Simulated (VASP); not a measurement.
# NbB2 (P6/mmm) in VASP: single point with PBEsol+D4

Aim: the single point of NbB2 with PBEsol+D4.

Program: VASP 6.6.1. These are calculated values, not measurements. Logs are shortened: lines on timing, memory, paths and dates and some standing lists are left out, and cuts for length are marked.

## (1) The cell of the first run

The structure is hexagonal, space group P6/mmm (No. 191). The conventional cell has a = 3.086 Å, b = 3.086 Å, c = 3.306 Å, α = 90.00°, β = 90.00°, γ = 120.00°. Within 3.4 Å of Nb (site symmetry 6/mmm) lie 12 B at 2.43 Å and 8 Nb at 3.09 to 3.31 Å. Within 2.5 Å of B (site symmetry -6m2) lie 3 B at 1.78 Å and 6 Nb at 2.43 Å.

## (2) Single point, PBEsol+D4

INCAR

```
PREC = Accurate
ENCUT = 500
EDIFF = 1E-6
ISMEAR = -1
SIGMA = 0.1
LREAL = False
LASPH = True
NELM = 120
ALGO = Normal
ISIF = 2
LWAVE = False
LCHARG = False
GGA = PS
IVDW = 13
NBANDS = 16
GGA_COMPAT = False
```

KPOINTS

```
regular mesh
0
Gamma
  8 8 7
```

POSCAR

```
NbB2
1.0
    3.0860000000      0.0000000000      0.0000000000
   -1.5430000000      2.6725543961      0.0000000000
    0.0000000000      0.0000000000      3.3060000000
Nb B
1 2
Direct
    0.0000000000      0.0000000000      0.0000000000
    0.3333333333      0.6666666667      0.5000000000
    0.6666666667      0.3333333333      0.5000000000
```

Potentials or basis: VASP PAW PBE potentials, release 64 (Nb_sv, B).

The run is started by

```bash
cat potpaw_PBE.64/Nb_sv/POTCAR potpaw_PBE.64/B/POTCAR > POTCAR
mpirun -np 1 vasp_std > vasp.out
```

OUTCAR:

```text
PREC = Accurate
   ENCUT = 500
   EDIFF = 1E-6
   ISMEAR = -1
   LREAL = False
   LASPH = True
   NELM = 120
   ISIF = 2
   GGA = PS
   IVDW = 13

 ion  position               nearest neighbor table
   1  0.000  0.000  0.000-   2 2.43   3 2.43   2 2.43   3 2.43   3 2.43   3 2.43   2 2.43   2 2.43
                             3 2.43   3 2.43   2 2.43   2 2.43
   2  0.333  0.667  0.500-   3 1.78   3 1.78   3 1.78   1 2.43   1 2.43   1 2.43   1 2.43   1 2.43
                             1 2.43
   3  0.667  0.333  0.500-   2 1.78   2 1.78   2 1.78   1 2.43   1 2.43   1 2.43   1 2.43   1 2.43
                             1 2.43

  LATTYP: Found a hexagonal cell.
 ALAT       =     3.0860000000
 C/A-ratio  =     1.0712896954

  Lattice vectors:

 A1 = (   3.0860000000,   0.0000000000,   0.0000000000)
 A2 = (  -1.5430000000,   2.6725543961,   0.0000000000)
 A3 = (   0.0000000000,   0.0000000000,   3.3060000000)

Analysis of symmetry for initial positions (statically):
=====================================================================
 Subroutine PRICEL returns:
 Original cell was already a primitive cell.

 Routine SETGRP: Setting up the symmetry group for a
 hexagonal supercell.

 Subroutine GETGRP returns: Found 24 space group operations
 (whereof 24 operations were pure point group operations)
 out of a pool of 24 trial point group operations.

The static configuration has the point symmetry D_6h.

Analysis of symmetry for dynamics (positions and initial velocities):
=====================================================================
 Subroutine PRICEL returns:
 Original cell was already a primitive cell.

 Routine SETGRP: Setting up the symmetry group for a
 hexagonal supercell.

 Subroutine GETGRP returns: Found 24 space group operations
 (whereof 24 operations were pure point group operations)
 out of a pool of 24 trial point group operations.

The dynamic configuration has the point symmetry D_6h.

 Subroutine INISYM returns: Found 24 space group operations
 (whereof 24 operations are pure point group operations),
 and found     1 'primitive' translations

[... 92 lines left out ...]
   LSORBIT =      F    spin-orbit coupling
   LASPH  =      T    aspherical Exc in radial PAW
   ENCUT  =  500.0 eV  36.75 Ry    6.06 a.u.   5.63  5.63  6.03*2*pi/ulx,y,z
   NELM   =    120;   NELMIN=  2; NELMDL= -5     # of ELM steps
   EDIFF  = 0.1E-05   stopping-criterion for ELM
   LREAL  =      F    real-space projection
   EDIFFG = 0.1E-04   stopping-criterion for IOM
   NSW    =      0    number of steps for IOM
   IBRION =     -1    ionic relax: 0-MD 1-quasi-New 2-CG
   NFREE  =      0    steps in history (QN), initial steepest desc. (CG)
   ISIF   =      2    stress and relaxation
   ISYM   =      2    0-nonsym 1-usesym 2-fastsym
   POTIM  = 0.5000    time-step for ionic-motion
   TEBEG  =    0.0;   TEEND  =   0.0 temperature during run
   PSTRESS=    0.0 pullay stress
   NELECT =      19.0000    total number of electrons
   NUPDOWN=      -1.0000    fix difference up-down
   EMIN   =  10.00;   EMAX   =-10.00  energy-range for DOS
   EFERMI =   0.00;   METHOD = LEGACY
   ISMEAR =    -1;   SIGMA  =   0.10  broadening in eV -4-tet -1-fermi 0-gaus
   EFERMI_NEDOS =   21; number of points for ismear=-14 and -15
   IALGO  =     38    algorithm
   IMIX   =      4    mixing-type and parameters
     AMIX     =   0.40;   BMIX     =  1.00
     AMIX_MAG =   1.60;   BMIX_MAG =  1.00
  volume/ion in A,a.u.               =       9.09        61.33
  Fermi-wavevector in a.u.,A,eV,Ry     =   1.451390  2.742730 28.661138  2.106534
  Thomas-Fermi vector in A             =   2.568893
   LORBIT       =      0    0 simple, 1 ext, 2 COOP (PROOUT), +10 PAW based schemes
   GGA     = PS    functional components
   LHFCALC =     F    Hartree Fock is set to
   AEXX    =    0.0000 exact exchange contribution
   IVDW    =    13    specifies the selected vdW correction
   LEPSILON=     F    determine dielectric tensor
   LRPA    =     F    only Hartree local field effects (RPA)
 non-spin polarized calculation
  energy-cutoff  :      500.00
  volume of cell :       27.27
 maximum number of plane-waves:       721
 NGX is ok and might be reduce to    24
   NGX = 11   NGY = 11   NGZ = 13

 number of electron      19.0000000 magnetization

 Free energy of the ion-electron system (eV)
  ---------------------------------------------------
  ext. energy  EPLUGINS =         0.00000000
  ---------------------------------------------------
  free energy    TOTEN  =       -27.42177063 eV

  energy without entropy =      -27.38611585  energy(sigma->0) =      -27.40394324

 E-fermi :  12.6370     XC(G=0): -13.2435

 val. band max:       12.4803767013   @ k =   0.1250   0.1250   0.4286
 cond. band min:      12.6612340602   @ k =   0.1250  -0.0000   0.1429
 fundamental gap:      0.1808573590
 Fermi energy:        12.6369516684

 k-point     1 :       0.0000    0.0000    0.0000
  band No.  band energies     occupation
      1     -43.0040      2.00000
      2     -19.2187      2.00000
      3     -18.7512      2.00000
      4     -18.7512      2.00000
      5      -1.7221      2.00000
      6       8.2704      2.00000
[... 433 lines left out ...]
      3     -19.3090      2.00000
      4     -18.8825      2.00000
      5       1.1223      2.00000
      6       4.1484      2.00000
[... 8 lines left out ...]
     15      20.6354      0.00000
     16      23.8442      0.00000

 [... further k-points ...]

------------------------ aborting loop because EDIFF is reached ----------------------------------------

  DFT-D4 for vdW energy calculation

  Edisp (eV):   -0.66460

  FORCE on cell =-STRESS in cart. coord.  units (eV):
  Direction    XX          YY          ZZ          XY          YZ          ZX
  --------------------------------------------------------------------------------------
  -------------------------------------------------------------------------------------
  Total      -0.57024    -0.57024    -0.83105     0.00000     0.00000     0.00000
  in kB     -33.50733   -33.50733   -48.83265     0.00000     0.00000     0.00000
  external pressure =      -38.62 kB  Pullay stress =        0.00 kB

 VOLUME and BASIS-vectors are now :
 -----------------------------------------------------------------------------
  energy-cutoff  :      500.00
  volume of cell :       27.27
      direct lattice vectors                 reciprocal lattice vectors
     3.086000000  0.000000000  0.000000000     0.324044070  0.187086931  0.000000000
    -1.543000000  2.672554396  0.000000000     0.000000000  0.374173862  0.000000000
     0.000000000  0.000000000  3.306000000     0.000000000  0.000000000  0.302480339

 POSITION                                       TOTAL-FORCE (eV/Angst)
 -----------------------------------------------------------------------------------
      0.00000      0.00000      0.00000         0.000000      0.000000      0.000000
     -0.00000      1.78170      1.65300         0.000000      0.000000      0.000000
      1.54300      0.89085      1.65300        -0.000000      0.000000     -0.000000
 -----------------------------------------------------------------------------------
    total drift:                               -0.000000      0.000000      0.000000

  FREE ENERGIE OF THE ION-ELECTRON SYSTEM (eV)
  ---------------------------------------------------
  free  energy   TOTEN  =       -28.0863670889 eV

  energy  without entropy=      -28.0507123151  energy(sigma->0) =      -28.06853970
```

OSZICAR:

```text
N       E                     dE             d eps       ncg     rms          rms(c)
DAV:   1     0.130393603872E+03    0.13039E+03   -0.97878E+03  1280   0.115E+03
DAV:   2    -0.249824850140E+02   -0.15538E+03   -0.15018E+03  1576   0.383E+02
DAV:   3    -0.304459689105E+02   -0.54635E+01   -0.53776E+01  1928   0.626E+01
DAV:   4    -0.306864591571E+02   -0.24049E+00   -0.23991E+00  1712   0.122E+01
DAV:   5    -0.306920595063E+02   -0.56003E-02   -0.55994E-02  2016   0.162E+00    0.121E+01
DAV:   6    -0.274054373426E+02    0.32866E+01   -0.11827E+01  2040   0.261E+01    0.301E+00
DAV:   7    -0.274242970800E+02   -0.18860E-01   -0.43522E-01  1520   0.559E+00    0.199E+00
DAV:   8    -0.274224688228E+02    0.18283E-02   -0.55353E-02  2264   0.195E+00    0.285E-01
DAV:   9    -0.274218987557E+02    0.57007E-03   -0.65382E-03  1824   0.705E-01    0.126E-01
DAV:  10    -0.274217709895E+02    0.12777E-03   -0.78261E-04  1736   0.273E-01    0.292E-02
DAV:  11    -0.274217719876E+02   -0.99813E-06   -0.38901E-05  1704   0.739E-02    0.148E-02
DAV:  12    -0.274217705481E+02    0.14395E-05   -0.55787E-06  1712   0.184E-02    0.213E-03
DAV:  13    -0.274217706254E+02   -0.77294E-07   -0.42817E-07   856   0.827E-03
   1 F= -.28086367E+02 E0= -.28068540E+02  d E =-.356548E-01
```

Wall time 12 s (1 thread of AMD EPYC 9R45 (Zen 5), shared host); peak memory 0.11 GiB.

Results:

```
Free energy                : -28.0864 eV
Pressure                   : -3.9 GPa
Band gap on the k mesh     : zero (an odd number of electrons rules out a gap without spin polarisation)
Dispersion energy per atom : -0.222 eV
```

Levels at points of the mesh, in eV from the Fermi level:
```csv
k point,band 5,band 6,band 7,band 8,band 9,band 10,band 11,band 12,band 13,band 14
"(0.00, 0.00, 0.00)",-14.36,-4.37,-4.35,-4.35,-3.17,1.28,1.28,3.18,3.18,4.33
"(0.50, 0.00, 0.00)",-10.60,-9.80,-5.28,-4.53,-4.26,0.33,1.75,2.64,3.25,6.02
```

Caveat: the cell stands under tension; the PAW data sets were made with another functional, which shifts forces and pressure a little.

The gap in the log of VASP goes by the Fermi energy; the results here count the filled bands.